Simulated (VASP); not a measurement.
# Cu, self-consistent run: which settings are enough?

Cu, P1 (no. 1), 36 atoms in the cell. PBE; PAW potentials Cu (PBE set). VASP 6.6.1.

Wanted: energy within 2 meV/atom; forces within 0.01 eV/Å.

What the run is for: forces in a large cell; Accuracy asked: standard; Cell repeated: 3 × 3 × 2.

POSCAR:
```
Cu
1.0
    7.6022900094      0.0000000000      0.0000000000
   -3.8011450047      6.5837762751      0.0000000000
    0.0000000000      0.0000000000      8.2251420000
Cu
36
Direct
    0.2147890000      0.1050050000      0.3715000000
    0.2263090000      0.1144630000      0.8758160000
    0.2220270000      0.4454620000      0.3786590000
    0.2219670000      0.4457750000      0.8698840000
    0.2234500000      0.7742960000      0.3753900000
    0.2231090000      0.7794350000      0.8784420000
    0.5565730000      0.1113090000      0.3743030000
    0.5540150000      0.1102640000      0.8755690000
    0.5491860000      0.4438320000      0.3732090000
    0.5541630000      0.4449570000      0.8715430000
    0.5562430000      0.7717490000      0.3765840000
    0.5506080000      0.7814160000      0.8736030000
    0.8858380000      0.1131800000      0.3764110000
    0.8789620000      0.1030270000      0.8827890000
    0.8923580000      0.4389450000      0.3772660000
[... 8 lines left out ...]
    0.1101630000      0.8889290000      0.6183520000
    0.4357800000      0.2253350000      0.1261350000
    0.4448810000      0.2284290000      0.6265430000
    0.4474890000      0.5638040000      0.1277420000
    0.4324210000      0.5557090000      0.6234300000
    0.4522840000      0.8904240000      0.1227120000
    0.4478600000      0.8914890000      0.6263430000
    0.7735040000      0.2192950000      0.1261650000
    0.7791970000      0.2274340000      0.6251330000
    0.7764670000      0.5547950000      0.1259770000
    0.7751230000      0.5493910000      0.6290230000
    0.7741390000      0.8846240000      0.1281100000
    0.7839200000      0.8942750000      0.6241410000
```

The series start from Plane-wave cutoff (eV): 340; Projection operators (LREAL): Auto, ROPT -0.00025; Precision mode (PREC): Normal; Electronic threshold (eV): 1e-5; Parallel layout: defaults; Program: vasp_std; Electronic algorithm: ALGO=Normal; Bands a block (NSIM): NSIM=4; Data layout and linear algebra: defaults. Each series keeps the choices made before it, and each single choice may use up half of a tolerance.

## Plane-wave cutoff (eV)

| Plane-wave cutoff (eV) | Energy less reference (meV/atom) | Forces, largest deviation (eV/Å) | SCF iterations | Time (s) |
|---|---|---|---|---|
| 270 | 47.2 | 0.025 | 24 | 17 |
| 300 | -2.2 | 0.016 | 24 | 16 |
| 340 | -7.2 | 0.008 | 24 | 20 |
| 380 | -3.3 | 0.008 | 24 | 20 |
| 470 (reference) | 0.0 | 0.000 | 24 | 26 |

Chosen: 470; the next looser run is off by more than half of the tolerance, so convergence isn't shown beyond this value.

## Projection operators (LREAL)

| Projection operators (LREAL) | Energy less reference (meV/atom) | Forces, largest deviation (eV/Å) | SCF iterations | Time (s) |
|---|---|---|---|---|
| Auto, ROPT -0.005 | 4.3 | 0.047 | 24 | 20 |
| Auto, ROPT -0.002 | 0.2 | 0.010 | 24 | 19 |
| Auto, ROPT -0.001 | -0.6 | 0.003 | 24 | 20 |
| Auto, ROPT -0.0005 | -0.8 | 0.001 | 24 | 21 |
| Auto, ROPT -0.00025 | -0.3 | 0.001 | 24 | 26 |
| Auto, ROPT -0.0001 | -0.3 | 0.000 | 24 | 21 |
| False (reference) | 0.0 | 0.000 | 24 | 23 |

Chosen: Auto, ROPT -0.001, the loosest value from which every tighter one stays within half of the tolerance.

## Precision mode (PREC)

| Precision mode (PREC) | Energy less reference (meV/atom) | Forces, largest deviation (eV/Å) | SCF iterations | Time (s) |
|---|---|---|---|---|
| SingleN | -2.1 | 0.069 | 24 | 19 |
| Normal | 0.1 | 0.006 | 24 | 20 |
| Accurate (reference) | 0.0 | 0.000 | 24 | 33 |

Chosen: Accurate; the one before it in the list is off by more than half of the tolerance.

## Electronic threshold (eV)

| Electronic threshold (eV) | Energy less reference (meV/atom) | Forces, largest deviation (eV/Å) | SCF iterations | Time (s) |
|---|---|---|---|---|
| 0.001 | 0.0 | 0.011 | 17 | 27 |
| 0.0001 | 0.0 | 0.002 | 21 | 31 |
| 1e-5 | 0.0 | 0.001 | 24 | 33 |
| 1e-6 | 0.0 | 0.000 | 26 | 37 |
| 1e-7 (reference) | 0.0 | 0.000 | 29 | 40 |

Chosen: 0.0001.

## Parallel layout

| Parallel layout | Energy less reference (meV/atom) | Forces, largest deviation (eV/Å) | SCF iterations | Time (s) |
|---|---|---|---|---|
| defaults | 0.0 | 0.000 | 21 | 31 |
| NCORE=2 | 0.0 | 0.000 | 21 | 25 |
| NCORE=4 | 0.0 | 0.001 | 21 | 24 |
| NCORE=8 | 0.0 | 0.001 | 21 | 23 |
| NPAR=2 | 0.0 | 0.001 | 21 | 23 |

Chosen: defaults; no other choice that stays within half of the tolerance saves 30 % of the time.

## Program

| Program | Energy less reference (meV/atom) | Forces, largest deviation (eV/Å) | SCF iterations | Time (s) |
|---|---|---|---|---|
| vasp_std | 0.0 | 0.000 | 21 | 31 |
| vasp_gam | 0.0 | 0.002 | 21 | 23 |

Chosen: vasp_std.

## Electronic algorithm

| Electronic algorithm | Energy less reference (meV/atom) | Forces, largest deviation (eV/Å) | SCF iterations | Time (s) |
|---|---|---|---|---|
| ALGO=Normal | 0.0 | 0.000 | 21 | 31 |
| ALGO=Fast | 0.0 | 0.007 | 18 | 22 |
| ALGO=VeryFast | 0.0 | 0.005 | 26 | 26 |
| ALGO=All ISEARCH=1 | 0.0 | 0.020 | 27 | 37 |

Chosen: ALGO=Normal.

All of these runs have EDIFF = 0.0001, as chosen above.

## Bands a block (NSIM)

| Bands a block (NSIM) | Energy less reference (meV/atom) | Forces, largest deviation (eV/Å) | SCF iterations | Time (s) |
|---|---|---|---|---|
| NSIM=4 | 0.0 | 0.000 | 21 | 31 |
| NSIM=1 | 0.0 | 0.000 | 21 | 30 |
| NSIM=2 | 0.0 | 0.000 | 21 | 30 |
| NSIM=8 | 0.0 | 0.001 | 21 | 29 |
| NSIM=16 | 0.0 | 0.002 | 21 | 33 |

Chosen: NSIM=4.

## Data layout and linear algebra

| Data layout and linear algebra | Energy less reference (meV/atom) | Forces, largest deviation (eV/Å) | SCF iterations | Time (s) |
|---|---|---|---|---|
| defaults | 0.0 | 0.000 | 21 | 31 |
| LPLANE=False | 0.0 | 0.000 | 21 | 33 |
| LSCALAPACK=False | 0.0 | 0.000 | 21 | 31 |
| LSCALU=True | 0.0 | 0.000 | 21 | 30 |

Chosen: defaults.

## All choices together

| Input | Energy less reference (meV/atom) | Forces, largest deviation (eV/Å) | Time (s) |
|---|---|---|---|
| the program's defaults (naive) | -5.9 | 0.085 | 9.8 |
| chosen settings | -0.6 | 0.003 | 31 |
| reference settings throughout | 0.0 | 0.000 | 37 |

The chosen settings stay within the tolerance of the reference run, but the reference itself isn't shown to be converged in: Plane-wave cutoff (eV).

## The input

INCAR:
```
SYSTEM = Cu
GGA = PE ; ISMEAR = 1
SIGMA = 0.1 ; LWAVE = .False.
LCHARG = .False. ; ISIF = 2
ISYM = 0 ; PREC = Accurate
LASPH = .True. ; LREAL = Auto
ALGO = Normal ; EDIFF = 1E-4
NELM = 120 ; GGA_COMPAT = .False.
ENCUT = 470 ; ROPT = -0.001
NSIM = 4
```

KPOINTS:
```
k-points
0
Gamma
  1 1 1
```

Commands:
```
cat potpaw_PBE.64/Cu/POTCAR > POTCAR
mpirun -np 8 vasp_std > vasp.out
```

Limits: Only the k mesh 1 × 1 × 1 was run, so its error is untested.

The chosen input took VASP 6.6.1 31 s on 8 cores (AMD EPYC 9R45 (Zen 5)), a shared host.

## An input that fails: Gamma-only program on a mesh of k points

VASP's message: You are using the Gamma-point-only version with more than one k-point or some other non-Gamma k-point.

k mesh: 1 × 1 × 1 becomes 2 × 2 × 2.

Changes against the starting input:
```
- NELM = 120
+ NELM = 53
- vasp_std
+ vasp_gam
(KPOINTS)
-k-points
+Automatic mesh
-  1 1 1
+  2 2 2
+  0 0 0
```
